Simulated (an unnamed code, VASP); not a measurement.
# TiB2 in two plane-wave programs

Wanted: the spread between two codes on one cell, functional and k mesh. The structure shown comes from an earlier run, which isn't shown and may have moved the atoms alone.

Program: the unnamed code. Level of theory: plane waves, with VASP 6.6.1 beside it; PBE. Results are calculated unless marked as measured.

**1. Starting point**

It takes space group P6/mmm (No. 191, hexagonal). The conventional cell has a = 3.032 Å, b = 3.032 Å, c = 3.224 Å, α = 90.00°, β = 90.00°, γ = 120.00°. Nearest to Ti lie 12 B at 2.38 Å. Nearest to B lie 3 B at 1.75 Å and 6 Ti at 2.38 Å. Farther neighbours are not listed.

Structure file:

```cif
data_structure
_symmetry_space_group_name_H-M 'P6/mmm'
_symmetry_Int_Tables_number 191
_cell_length_a 3.0321
_cell_length_b 3.0321
_cell_length_c 3.2237
_cell_angle_alpha 90.000
_cell_angle_beta 90.000
_cell_angle_gamma 120.000
_cell_volume 25.67
loop_
_atom_site_label
_atom_site_type_symbol
_atom_site_symmetry_multiplicity
_atom_site_Wyckoff_symbol
_atom_site_fract_x
_atom_site_fract_y
_atom_site_fract_z
_atom_site_occupancy
Ti1 Ti 1 a 0.00000 0.00000 0.00000 1
B1 B 2 d 0.33333 0.66667 0.50000 1
```

**2. The unnamed code: elastic constants, PBE**

The unnamed code runs on its default PAW (the set named soft_2) files.

Elastic constants are differences of stresses under small strains, so they test the stress and the mesh.

input.yaml

```yaml
crystal:
  lattice:
    - [3.032130614, 0.0, 0.0]
    - [-1.516065307, 2.6259021393, 0.0]
    - [0.0, 0.0, 3.2237409487]
  atoms:
    - { symbol: Ti, position: [0.0, 0.0, 0.0] }
    - { symbol: B, position: [0.3333333333, 0.6666666667, 0.5] }
    - { symbol: B, position: [0.6666666667, 0.3333333333, 0.5] }
kpoints:
  mp_grid: { grid: [24, 24, 18] }
hamiltonian:
  xc: pbe
scf:
  occupations: { method: methfessel_paxton, width: 0.25 }
output:
  forces: true
  stress: true
  eigenvalues: true
elastic:
  mode: relaxed_ion
  stencil: two_point
  amplitude: 0.01
```

Launch:

```
$ dft run input.yaml --threads 4 --pin off --max-ram 16384MiB --backend cpu --events-out ev --progress --plain --runs-dir out
```

Numbers of over 12 decimals in the logs are rounded to 6 here.

Log:

```text
Engine: dft, aarch64-unknown-linux-gnu
Pseudopotentials: kind: paw
Pseudopotential: Ti, paw, valence charge 12, recommended cutoff 420 eV (normal), Ti.paw
Pseudopotential: B, paw, valence charge 3, recommended cutoff 420 eV (normal), B.paw
Functional definition: PBE
  parameter kappa = 0.804
  parameter beta = 0.066725
  exchange = pbe_x(kappa = kappa, mu = beta*pi^2/3)
  correlation = pbe_c(beta = beta)
Crystal: 3 atoms, lattice volume = 25.668 Å³
Basis set: ecut = 420 eV, 503 PW (Γ), exchange–correlation on 48×48×48 points (8 copies of the dense FFT grid, shifted against one another)
Bands: 13, of which v1, the nominal top of the filled ones, is band 9 counted from 1 (8 counted from 0)
Symmetry: 24 space group operations
Space group: P6/mmm (ITA 191), of the structure as read, at distance tolerance 2.9e-5 Å
k-points: 610 of 10368
Non-local potential: Ti, projectors of the file, l = 0: 3, l = 1: 2, l = 2: 3, l = 3: 1
Non-local potential: B, projectors of the file, l = 0: 2, l = 1: 2, l = 2: 1
PAW form: soft (Blöchl's): semilocal exchange-correlation on the pseudo side does not see the compensation charge
PAW one-centre angular grid: Ti, 590 points (default); XC on 64 Gauss nodes
PAW one-centre angular grid: B, 110 points (default); XC on 64 Gauss nodes
Initial density: superposition of atomic densities (neutral atoms: chi_scale 0, normalization atom), corrected by the library's trained network
Initial wavefunctions: pseudopotential atomic-orbital guess
Functional: x = pbe(κ = 0.804, μ = 0.219515), c = pbe(β = 0.066725)
SCF iter   1: F=—  HF=-2814.694302 eV  |F-HF|=—  |Δ(HF+E_count)|=         —  Δρ=2.97e-3  dr2=1.76e-3  ethr=1.77e-3  ⟨swp⟩=4.4  Hψ=37084  notcnv=0
preconditioner: auto → none  [metal: Δε(μ)=0.017 eV  Ē_g=8.111 eV  σ=0.250 eV  W_gap=0.06  n_scr=8 (ndim 8)  ℏωp=23.2 eV  f_vac=0.000  D(μ)=0.37/eV (n_scr^D=0)  sad-step TF]
SCF iter   2: F=—  HF=-2814.693737 eV  |F-HF|=—  |Δ(HF+E_count)|=   5.64e-4  S|Δr|=    0.00e0  Δρ=1.60e-3  dr2=5.40e-4  ethr=9.78e-6  ⟨swp⟩=1.5  Hψ=14147  notcnv=0
SCF iter   3: F=—  HF=-2814.693630 eV  |F-HF|=—  |Δ(HF+E_count)|=   1.07e-4  S|Δr|=    0.00e0  Δρ=1.35e-4  dr2=4.40e-6  ethr=3.00e-6  ⟨swp⟩=2.8  Hψ=12585  notcnv=0
SCF iter   4: F=—  HF=-2814.693623 eV  |F-HF|=—  |Δ(HF+E_count)|=   7.27e-6  S|Δr|=    0.00e0  Δρ=2.50e-5  dr2=1.56e-7  ethr=2.45e-8  ⟨swp⟩=2.8  Hψ=12920  notcnv=0
SCF iter   5: F=—  HF=-2814.693623 eV  |F-HF|=—  |Δ(HF+E_count)|=   4.10e-7  S|Δr|=    0.00e0  Δρ=3.69e-6  dr2=2.67e-9  ethr=8.67e-10  ⟨swp⟩=2.9  Hψ=12884  notcnv=0
SCF iter   6: F=—  HF=-2814.693623 eV  |F-HF|=—  |Δ(HF+E_count)|=  4.08e-10  S|Δr|=    0.00e0  Δρ=5.77e-7  dr2=8.31e-11  ethr=1.49e-11  ⟨swp⟩=2.9  Hψ=13586  notcnv=0
SCF iter   7: F=—  HF=-2814.693623 eV  |F-HF|=—  |Δ(HF+E_count)|=  2.27e-11  S|Δr|=    0.00e0  Δρ=1.04e-7  dr2=1.32e-12  ethr=4.62e-13 (applied; sched 1.00e-12)  ⟨swp⟩=2.0  Hψ=11097  notcnv=0
SCF iter   8: F=-2814.693623 eV  HF=-2814.693623 eV  |F-HF|=0.00e0  |Δ(HF+E_count)|=  9.09e-13  S|Δr|=    0.00e0  Δρ=1.49e-8  dr2=3.66e-14  ethr=1.00e-12  ⟨swp⟩=4.1  Hψ=25374  notcnv=0
SCF 1 converged in 8 iterations: F = -2814.693623 eV  dr2 = 3.66e-14
  greatest PAW one-centre occupation: 0.999 electrons in one spin orbital (limit 2), on the Ti atom at site 0 (counted from 0), in its partial waves of l = 0
Crystal: 3 atoms, lattice volume = 25.411 Å³
Basis set: ecut = 420 eV, 499 PW (Γ), exchange–correlation on 48×48×48 points (8 copies of the dense FFT grid, shifted against one another)
Symmetry: 8 space group operations
k-points: 1570 of 10368
Initial density: handed on by an earlier stage of this run
Initial wavefunctions: pseudopotential atomic-orbital guess (no wavefunctions were taken with the density)
iter 1 solved again at ethr=4.71e-4 eV; its pass at ethr=3.10e-3 eV (dr2=8.48e-2 eV) is discarded
SCF iter   1: F=—  HF=-2814.712903 eV  |F-HF|=—  |Δ(HF+E_count)|=         —  Δρ=2.12e-2  dr2=8.45e-2  ethr=4.71e-4  ⟨swp⟩=1.0  Hψ=127054  notcnv=0
preconditioner: auto → none  [metal: Δε(μ)=0.005 eV  Ē_g=8.314 eV  σ=0.250 eV  W_gap=0.02  n_scr=8 (ndim 8)  ℏωp=23.3 eV  f_vac=0.000  D(μ)=0.36/eV (n_scr^D=0)]
SCF iter   2: F=—  HF=-2814.689533 eV  |F-HF|=—  |Δ(HF+E_count)|=   2.34e-2  S|Δr|=    0.00e0  Δρ=5.82e-3  dr2=5.50e-3  ethr=4.69e-4  ⟨swp⟩=2.7  Hψ=36727  notcnv=0
SCF iter   3: F=—  HF=-2814.688255 eV  |F-HF|=—  |Δ(HF+E_count)|=   1.28e-3  S|Δr|=    0.00e0  Δρ=8.53e-4  dr2=5.92e-5  ethr=3.06e-5  ⟨swp⟩=2.5  Hψ=29429  notcnv=0
SCF iter   4: F=—  HF=-2814.688271 eV  |F-HF|=—  |Δ(HF+E_count)|=   1.58e-5  S|Δr|=    0.00e0  Δρ=1.51e-4  dr2=2.88e-6  ethr=3.29e-7  ⟨swp⟩=2.8  Hψ=33424  notcnv=0
SCF iter   5: F=—  HF=-2814.688272 eV  |F-HF|=—  |Δ(HF+E_count)|=   7.52e-7  S|Δr|=    0.00e0  Δρ=1.36e-5  dr2=3.69e-8  ethr=1.60e-8  ⟨swp⟩=2.9  Hψ=34149  notcnv=0
[...]
iter 1 solved again at ethr=8.34e-5 eV; its pass at ethr=3.10e-3 eV (dr2=1.50e-2 eV) is discarded
SCF iter   1: F=—  HF=-2814.698045 eV  |F-HF|=—  |Δ(HF+E_count)|=         —  Δρ=1.04e-2  dr2=1.50e-2  ethr=8.34e-5  ⟨swp⟩=1.0  Hψ=219438  notcnv=0
SCF iter   2: F=—  HF=-2814.692086 eV  |F-HF|=—  |Δ(HF+E_count)|=   5.96e-3  S|Δr|=    0.00e0  Δρ=3.33e-3  dr2=1.52e-3  ethr=8.34e-5  ⟨swp⟩=1.1  Hψ=38850  notcnv=0
[...]
relax step   3: F+E_penalty+E_count = -2814.69155581 eV  Δ(F+E_penalty+E_count) = -2.271e-9 eV  max|allowed force component| = 3.411e-6 eV/Å  Δτ_max = 0.0000 Å  (4 SCF iters, accepted)
iter 1 solved again at ethr=1.00e-12 eV; its pass at ethr=3.10e-3 eV (dr2=6.74e-12 eV) is discarded
SCF iter   1: F=—  HF=-2814.691563 eV  |F-HF|=—  |Δ(HF+E_count)|=         —  Δρ=3.42e-7  dr2=7.02e-12  ethr=1.00e-12  ⟨swp⟩=2.5  Hψ=225456  notcnv=0
SCF iter   2: F=—  HF=-2814.691556 eV  |F-HF|=—  |Δ(HF+E_count)|=   6.93e-6  S|Δr|=    0.00e0  Δρ=1.79e-7  dr2=2.17e-12  ethr=3.90e-14 (applied; sched 1.00e-12)  ⟨swp⟩=3.0  Hψ=79800  notcnv=0
SCF iter   3: F=—  HF=-2814.691556 eV  |F-HF|=—  |Δ(HF+E_count)|=  1.82e-12  S|Δr|=    0.00e0  Δρ=1.22e-7  dr2=9.46e-13  ethr=1.21e-14 (applied; sched 1.00e-12)  ⟨swp⟩=1.0  Hψ=35282  notcnv=0
SCF iter   4: F=—  HF=-2814.691556 eV  |F-HF|=—  |Δ(HF+E_count)|=  9.09e-13  S|Δr|=    0.00e0  Δρ=5.66e-8  dr2=1.91e-13  ethr=5.26e-15 (applied; sched 1.00e-12)  ⟨swp⟩=1.4  Hψ=40367  notcnv=0
SCF iter   5: F=-2814.691556 eV  HF=-2814.691556 eV  |F-HF|=0.00e0  |Δ(HF+E_count)|=  9.09e-13  S|Δr|=    0.00e0  Δρ=6.82e-9  dr2=3.30e-15  ethr=1.00e-12  ⟨swp⟩=3.6  Hψ=97567  notcnv=0
SCF 20 converged in 5 iterations: F = -2814.691556 eV  dr2 = 3.30e-15
SCF converged after 8 iterations
Stability not checked: this state was not tested for a lower state beside it, because cold or Methfessel-Paxton smearing, or corrected tetrahedra, fill the levels in a way that the test cannot read (fill_not_monotonic; see scf.lower_state_search)
Free energy (F): -2814.693623 eV
Harris-Foulkes:  -2814.693623 eV  (|F-HF|=0.00e0)
Internal energy: -2814.694261 eV  (E = F + TS)
E sigma→0 (E₀):  -2814.693783 eV
Entropy (-TS):   0.000638 eV (0.213 meV/atom)
Fermi energy:    15.208841 eV
--- Per-component energies (eV) ---
  E_band       = -93.772479
  E_kinetic    = 375.928015
  E_local      = -787.711410  (includes V_loc(G=0)·N_el)
  E_nonlocal   = 28.795739
  E_hartree    = 333.945527
  E_xc         = -165.088367
  E_vxc        = -202.785927  (∫ρ·V_xc dr)
  E_paw        = -1204.606340  (= ΣΔE_a)
  E_vpaw       = -175.890055  (= ΣTr[D̂ρ^β])
  E_aug_tail   = 0.000100  (compensation charges beyond the density's cutoff)
  E_ewald      = -1395.957525
  E_smearing   = 0.000638  (= −TS)
  E_closure    = -0.000000  (closes the sum)
  Σ components = -2814.693623   (vs F -2814.693623, Δ=0.00e0)
--- Forces (eV/Å), atoms counted from 1 ---
  atom   1  Ti     0.00000000    -0.00000000     0.00000000
  atom   2  B      0.00000000    -0.00000000     0.00000000
  atom   3  B      0.00000000     0.00000000     0.00000000
  max |Σ_I F_I| component: 7.40e-17 eV/Å
--- Stress (GPa, compression-positive) ---
        0.003858       0.000000       0.000000
        0.000000       0.003858       0.000000
        0.000000       0.000000      -0.002153
  P = ⅓ Tr σ = 0.0019 GPa (0.019 kbar)
--- Band table (eV; the first three rows and the last of 610) ---
  k-point 0: bands = [... 5 lower, 12.5432, 12.5432, 12.8603, 13.0576, 17.0621, 17.0621, 18.8302, 18.8302]
  k-point 1: bands = [... 5 lower, 12.2467, 12.5759, 12.5759, 13.6269, 16.9500, 16.9500, 18.7576, 18.7576]
  k-point 2: bands = [... 5 lower, 11.5120, 12.6736, 12.6736, 14.2362, 16.6666, 16.6666, 18.5470, 18.5470]
  k-point 609: bands = [... 5 lower, 6.5930, 9.4454, 11.9971, 11.9971, 17.6872, 19.4090, 19.4090, 19.6616]
--- Elastic constants: 3 strain directions × 2 members + reference (group order 24) ---
  dense FFT box of the reference and of every strained cell: 24×24×24
  strains applied: 11, 33, 23; error gains: componentwise 1.00 (the most a stress slope's error grows in a printed constant), spectral 1.41 (1 for all six strains in a standard setting)
  C = ∂σ_k/∂η_j (tension-positive GPa; Voigt order 11 22 33 23 13 12):
       650.710     67.118    102.849      0.000      0.000      0.000
        67.118    650.710    102.849      0.000      0.000      0.000
       102.878    102.878    451.596      0.000      0.000      0.000
         0.000      0.000      0.000    258.332     -0.000      0.000
         0.000      0.000      0.000     -0.000    258.332      0.000
         0.000     -0.000      0.000      0.000      0.000    291.796
  reference stress σ⁰ (GPa):     -0.004     -0.004      0.002     -0.000     -0.000     -0.000
  C* (energy form; C + prestress term) asymmetry max|C*_kj − C*_jk| = 3.555e-2 GPa — a small one proves nothing (zero by symmetry where the batch's group is 432, −43m or m−3m); a large one is finite-difference/SCF noise where every solve meets its electron count
  moduli (Voigt/Reuss/Hill, GPa): K = 255.41/250.51/252.96   G = 260.37/254.41/257.39   E = 576.60   ν = 0.120
  mechanically stable: yes (min eigenvalue of sym C = 258.33 GPa)
  the stresses are not corrected for the forces that the relaxations left standing (`elastic.f_tol`)
  strain η (Voigt 11):  stress-route row diagonal C_11 = 650.71 GPa, energy-path curvature d²(F+E_count+ΔE)/dδ²/Ω₀ = 650.60 GPa
         δ    σ_11 (GPa)             F (eV)   n_scf  n_hpsi   n_pw
    -1.000e-2      -6.6968       -2814.6883090       5  309402    511   relax 4 steps, max|allowed force component| 4.84e-5 eV/Å
     1.000e-2       6.3174       -2814.6885176       6  319083    517   relax 3 steps, max|allowed force component| 2.91e-6 eV/Å
  strain η (Voigt 33):  stress-route row diagonal C_33 = 451.60 GPa, energy-path curvature d²(F+E_count+ΔE)/dδ²/Ω₀ = 451.47 GPa
         δ    σ_33 (GPa)             F (eV)   n_scf  n_hpsi   n_pw
    -1.000e-2      -4.6313       -2814.6899521       7  144306    510   relax 0 steps, max|allowed force component| 2.47e-16 eV/Å
     1.000e-2       4.4007       -2814.6900675       6  125007    519   relax 0 steps, max|allowed force component| 1.48e-16 eV/Å
  strain η (Voigt 23):  stress-route row diagonal C_44 = 258.33 GPa, energy-path curvature d²(F+E_count+ΔE)/dδ²/Ω₀ = 258.33 GPa
         δ    σ_23 (GPa)             F (eV)   n_scf  n_hpsi   n_pw
    -1.000e-2      -2.5833       -2814.6915558       5  514416    513   relax 3 steps, max|allowed force component| 3.41e-6 eV/Å
     1.000e-2       2.5833       -2814.6915558       5  514456    513   relax 3 steps, max|allowed force component| 3.41e-6 eV/Å
```

Elapsed: 2 min, on 4 threads of Arm Neoverse V2, shared host; peak memory 1.2 GiB.

[end of part 1 of 2]

[Lines on the potential files, build, host, timing and source positions are cut from VASP's logs without a mark.]

[Logs are printed without paths, hosts, clocks, repeated set-up lines and the standing remarks that a program may print on its own settings, such as how far it seeks lower states.]

[Hosts, paths, dates, database ids (printed as entryN), source tags and the programs' standing remarks are cut or masked in the printed files.]

[VASP runs that did not converge can be left out without a line of their own.]
